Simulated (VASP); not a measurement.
# Mn3Si (Fm-3m) in VASP: single point with PBEsol+D3(BJ)

Aim: the single point of Mn3Si with PBEsol+D3(BJ).

Program: VASP 6.6.1. These are calculated values, not measurements. Logs are shortened: lines on timing, memory, paths and dates and some standing lists are left out, and cuts for length are marked.

**1. The cell of the first run**

It takes space group Fm-3m (No. 225, cubic). Conventional cell: a = 5.517 Å, b = 5.517 Å, c = 5.517 Å, α = 90.00°, β = 90.00°, γ = 90.00°. Mn (site symmetry m-3m) has 8 Mn at 2.39 Å and 6 Si at 2.76 Å within 3.2 Å. Mn (site symmetry -43m) has 10 Mn at 2.39 to 2.76 Å and 4 Si at 2.39 Å within 3.2 Å. Within 3.2 Å of Si (site symmetry m-3m) lie 14 Mn at 2.39 to 2.76 Å.

**2. Single point, PBEsol+D3(BJ), collinear spin, ferrimagnetic start**

INCAR reads:

```
  PREC = Accurate
  ENCUT = 520
  EDIFF = 1E-7
  ISMEAR = 0
  SIGMA = 0.1
  LREAL = F
  LASPH = T
  NELM = 150
  ALGO = Normal
  ISIF = 2
  LWAVE = F
  LCHARG = F
  ISPIN = 2
  MAGMOM = 4 -4 -4 0
  LORBIT = 11
  LMAXMIX = 4
  GGA = PS
  IVDW = 12
  NBANDS = 34
```

KPOINTS reads:

```
regular mesh
0
Gamma
  10 10 10
```

POSCAR reads:

```
Mn3Si
1.0
    0.0000000000      2.7583252956      2.7583252956
    2.7583252956      0.0000000000      2.7583252956
    2.7583252956      2.7583252956      0.0000000000
Mn Si
3 1
Direct
    0.5000000000      0.5000000000      0.5000000000
    0.2500000000      0.2500000000      0.2500000000
    0.7500000000      0.7500000000      0.7500000000
    0.0000000000      0.0000000000      0.0000000000
```

Potentials or basis: VASP PAW PBE potentials, release 64 (Mn_pv, Si).

Run with:

```console
$ cat potpaw_PBE.64/Mn_pv/POTCAR potpaw_PBE.64/Si/POTCAR > POTCAR
$ mpirun -np 1 vasp_std > vasp.out
```

OUTCAR:

```text
PREC = Accurate
   ENCUT = 520
   EDIFF = 1E-7
   ISMEAR = 0
   LREAL = F
   LASPH = T
   NELM = 150
   ISIF = 2
   ISPIN = 2
   LORBIT = 11
   GGA = PS
   IVDW = 12
 IVDW          = 12

 ion  position               nearest neighbor table
   1  0.500  0.500  0.500-   2 2.39   2 2.39   2 2.39   2 2.39   3 2.39   3 2.39   3 2.39   3 2.39
                             4 2.76   4 2.76   4 2.76   4 2.76   4 2.76   4 2.76
   2  0.250  0.250  0.250-   4 2.39   4 2.39   4 2.39   1 2.39   4 2.39   1 2.39   1 2.39   1 2.39
                             3 2.76   3 2.76   3 2.76   3 2.76   3 2.76   3 2.76
   3  0.750  0.750  0.750-   1 2.39   1 2.39   1 2.39   1 2.39   4 2.39   4 2.39   4 2.39   4 2.39
                             2 2.76   2 2.76   2 2.76   2 2.76   2 2.76   2 2.76
   4  0.000  0.000  0.000-   3 2.39   3 2.39   3 2.39   2 2.39   3 2.39   2 2.39   2 2.39   2 2.39
                             1 2.76   1 2.76   1 2.76   1 2.76   1 2.76   1 2.76

  LATTYP: Found a face centered cubic cell.
 ALAT       =     5.5166505912

  Lattice vectors:

 A1 = (   0.0000000000,   2.7583252956,   2.7583252956)
 A2 = (   2.7583252956,   0.0000000000,   2.7583252956)
 A3 = (   2.7583252956,   2.7583252956,   0.0000000000)

Analysis of symmetry for initial positions (statically):
=====================================================================
 Subroutine PRICEL returns:
 Original cell was already a primitive cell.

 Routine SETGRP: Setting up the symmetry group for a
 face centered cubic supercell.

 Subroutine GETGRP returns: Found 48 space group operations
 (whereof 48 operations were pure point group operations)
 out of a pool of 48 trial point group operations.

The static configuration has the point symmetry O_h .

Analysis of symmetry for dynamics (positions and initial velocities):
=====================================================================
 Subroutine PRICEL returns:
 Original cell was already a primitive cell.

 Routine SETGRP: Setting up the symmetry group for a
 face centered cubic supercell.

 Subroutine GETGRP returns: Found 48 space group operations
 (whereof 48 operations were pure point group operations)
 out of a pool of 48 trial point group operations.

The dynamic configuration has the point symmetry O_h .

Analysis of structural, dynamic, and magnetic symmetry:
=====================================================================
 Subroutine PRICEL returns:
 Original cell was already a primitive cell.

 Routine SETGRP: Setting up the symmetry group for a
 face centered cubic supercell.

 Subroutine GETGRP returns: Found 48 space group operations
 (whereof 48 operations were pure point group operations)
 out of a pool of 48 trial point group operations.

The overall configuration has the point symmetry O_h .

 Subroutine INISYM returns: Found 48 space group operations
 (whereof 48 operations are pure point group operations),
 and found     1 'primitive' translations

----------------------------------------------------------------------------------------

                                     Primitive cell

  volume of cell :      41.9727

  direct lattice vectors                    reciprocal lattice vectors
     0.000000000  2.758325296  2.758325296    -0.181269410  0.181269410  0.181269410
     2.758325296  0.000000000  2.758325296     0.181269410 -0.181269410  0.181269410
     2.758325296  2.758325296  0.000000000     0.181269410  0.181269410 -0.181269410

  length of vectors
     3.900861042  3.900861042  3.900861042     0.313967829  0.313967829  0.313967829

  position of ions in fractional coordinates (direct lattice)
     0.500000000  0.500000000  0.500000000
     0.250000000  0.250000000  0.250000000
     0.750000000  0.750000000  0.750000000
     0.000000000  0.000000000  0.000000000

  ion indices of the primitive-cell ions
   primitive index   ion index
                 1           1
                 2           2
[... 25 lines left out ...]
 ===========================================

 Found     47 irreducible k-points:

 Following reciprocal coordinates:
            Coordinates               Weight
  0.000000  0.000000  0.000000      1.000000
  0.100000  0.000000  0.000000      8.000000
  0.200000  0.000000  0.000000      8.000000
  0.300000  0.000000  0.000000      8.000000
  0.400000  0.000000  0.000000      8.000000
  0.500000  0.000000  0.000000      4.000000
[... 16 lines left out ...]
  0.300000  0.300000  0.000000      6.000000
  0.400000  0.300000  0.000000     24.000000
 [... further k-points ...]
   k-points           NKPTS =     47   k-points in BZ     NKDIM =     47   number of bands    NBANDS=     34
   number of dos      NEDOS =    301   number of ions     NIONS =      4
   total plane-waves  NPLWV =  27000
   dimension x,y,z NGX =    30 NGY =   30 NGZ =   30
   dimension x,y,z NGXF=    60 NGYF=   60 NGZF=   60
   ions per type =               3   1
   NGX,Y,Z   is equivalent  to a cutoff of  12.79, 12.79, 12.79 a.u.
   NGXF,Y,Z  is equivalent  to a cutoff of  25.57, 25.57, 25.57 a.u.
 SYSTEM =  unknown system
   PREC   = accura    normal or accurate (medium, high low for compatibility)
   ISTART =      0    job   : 0-new  1-cont  2-samecut
   ICHARG =      2    charge: 1-file 2-atom 10-const
   ISPIN  =      2    spin polarized calculation?
   LNONCOLLINEAR =      F non collinear calculations
   LSORBIT =      F    spin-orbit coupling
   LASPH  =      T    aspherical Exc in radial PAW
   ENCUT  =  520.0 eV  38.22 Ry    6.18 a.u.   7.25  7.25  7.25*2*pi/ulx,y,z
   NELM   =    150;   NELMIN=  2; NELMDL= -5     # of ELM steps
   EDIFF  = 0.1E-06   stopping-criterion for ELM
   LREAL  =      F    real-space projection
   EDIFFG = 0.1E-05   stopping-criterion for IOM
   NSW    =      0    number of steps for IOM
   IBRION =     -1    ionic relax: 0-MD 1-quasi-New 2-CG
   NFREE  =      0    steps in history (QN), initial steepest desc. (CG)
   ISIF   =      2    stress and relaxation
   ISYM   =      2    0-nonsym 1-usesym 2-fastsym
   POTIM  = 0.5000    time-step for ionic-motion
   TEBEG  =    0.0;   TEEND  =   0.0 temperature during run
   PSTRESS=    0.0 pullay stress
   NELECT =      43.0000    total number of electrons
   NUPDOWN=      -1.0000    fix difference up-down
   EMIN   =  10.00;   EMAX   =-10.00  energy-range for DOS
   EFERMI =   0.00;   METHOD = LEGACY
   ISMEAR =     0;   SIGMA  =   0.10  broadening in eV -4-tet -1-fermi 0-gaus
   EFERMI_NEDOS =   21; number of points for ismear=-14 and -15
   IALGO  =     38    algorithm
   IMIX   =      4    mixing-type and parameters
     AMIX     =   0.40;   BMIX     =  1.00
     AMIX_MAG =   1.60;   BMIX_MAG =  1.00
  volume/ion in A,a.u.               =      10.49        70.81
  Fermi-wavevector in a.u.,A,eV,Ry     =   1.650348  3.118705 37.057483  2.723648
  Thomas-Fermi vector in A             =   2.739313
   LORBIT       =     11    0 simple, 1 ext, 2 COOP (PROOUT), +10 PAW based schemes
   GGA     = PS    functional components
   LHFCALC =     F    Hartree Fock is set to
   AEXX    =    0.0000 exact exchange contribution
   IVDW    =    12    specifies the selected vdW correction
   LEPSILON=     F    determine dielectric tensor
   LRPA    =     F    only Hartree local field effects (RPA)
 spin polarized calculation
 Gauss-broadening in eV      SIGMA  =   0.10
  energy-cutoff  :      520.00
  volume of cell :       41.97
 maximum number of plane-waves:      1158
 NGX is ok and might be reduce to    30
   NGX = 15   NGY = 15   NGZ = 15

 number of electron      43.0000000 magnetization      -4.0000000

 number of electron      43.0000003 magnetization       1.1443566

 Free energy of the ion-electron system (eV)
  ---------------------------------------------------
  ext. energy  EPLUGINS =         0.00000000
  ---------------------------------------------------
  free energy    TOTEN  =       -36.34507342 eV

  energy without entropy =      -36.32303365  energy(sigma->0) =      -36.33405353

 E-fermi :  11.6018     XC(G=0): -13.8659

 val. band max:       11.6011229450   @ k =   0.5000   0.2000   0.0000
 cond. band min:      11.6094851702   @ k =   0.5000   0.4000   0.0000
 fundamental gap:      0.0083622252
 Fermi energy:        11.6018444690

 spin component 1

 k-point     1 :       0.0000    0.0000    0.0000
  band No.  band energies     occupation
      1     -37.3999      1.00000
      2     -37.3999      1.00000
      3     -37.3999      1.00000
      4     -35.7923      1.00000
      5     -35.7923      1.00000
      6     -35.7923      1.00000
[... 853 lines left out ...]
     32      21.3293      0.00000
     33      23.4134      0.00000

 [... further k-points ...]

 spin component 2

 k-point     1 :       0.0000    0.0000    0.0000
  band No.  band energies     occupation
      1     -36.2847      1.00000
      2     -36.2847      1.00000
      3     -36.2847      1.00000
      4     -36.2046      1.00000
      5     -36.2046      1.00000
      6     -36.2046      1.00000
[... 853 lines left out ...]
     32      21.3461      0.00000
     33      23.5923      0.00000

 [... further k-points ...]

 [bands above 33 left out]

------------------------ aborting loop because EDIFF is reached ----------------------------------------

 Edisp (eV)   -1.60560

 E8    (eV) :    -1.0712

  FORCE on cell =-STRESS in cart. coord.  units (eV):
  Direction    XX          YY          ZZ          XY          YZ          ZX
  --------------------------------------------------------------------------------------
  -------------------------------------------------------------------------------------
  Total       0.08590     0.08590     0.08590     0.00000     0.00000    -0.00000
  in kB       3.27905     3.27905     3.27905     0.00000     0.00000    -0.00000
  external pressure =        3.28 kB  Pullay stress =        0.00 kB

 VOLUME and BASIS-vectors are now :
 -----------------------------------------------------------------------------
  energy-cutoff  :      520.00
  volume of cell :       41.97
      direct lattice vectors                 reciprocal lattice vectors
     0.000000000  2.758325296  2.758325296    -0.181269410  0.181269410  0.181269410
     2.758325296  0.000000000  2.758325296     0.181269410 -0.181269410  0.181269410
     2.758325296  2.758325296  0.000000000     0.181269410  0.181269410 -0.181269410

 POSITION                                       TOTAL-FORCE (eV/Angst)
 -----------------------------------------------------------------------------------
      2.75833      2.75833      2.75833        -0.000000     -0.000000     -0.000000
      1.37916      1.37916      1.37916         0.000000      0.000000     -0.000000
      4.13749      4.13749      4.13749         0.000000      0.000000      0.000000
      0.00000      0.00000      0.00000        -0.000000     -0.000000     -0.000000
 -----------------------------------------------------------------------------------
    total drift:                                0.000000     -0.000000      0.000000

  FREE ENERGIE OF THE ION-ELECTRON SYSTEM (eV)
  ---------------------------------------------------
  free  energy   TOTEN  =       -37.9506712530 eV

  energy  without entropy=      -37.9286314764  energy(sigma->0) =      -37.93965136

 total charge

# of ion       s       p       d       tot
------------------------------------------
    1        0.416   6.427   5.165  12.007
    2        0.375   6.425   5.330  12.129
    3        0.375   6.425   5.330  12.129
    4        0.730   0.956   0.000   1.685
--------------------------------------------------
tot          1.895  20.232  15.825  37.952

 magnetization (x)

# of ion       s       p       d       tot
------------------------------------------
    1        0.017   0.022   2.047   2.086
    2       -0.005  -0.013  -0.484  -0.502
    3       -0.005  -0.013  -0.484  -0.502
    4        0.019   0.013   0.000   0.032
--------------------------------------------------
tot          0.027   0.009   1.079   1.115
```

Wall time 75 s (1 thread of Intel Xeon 6975P-C (Granite Rapids), shared host); peak memory 0.25 GiB.

What came out:

```
Free energy                                           : -37.9507 eV
Pressure                                              : 0.3 GPa
Net moment                                            : 1.14 μB per cell
Site moments                                          : Mn +2.09, -0.50 (each value once); Si +0.03 μB
Valence electrons inside the program's atomic spheres : Mn 12.01, 12.13 (each value once); Si 1.69
Dispersion energy per atom                            : -0.401 eV
```

Caveat: the PAW data sets were made with another functional, which shifts forces and pressure a little.
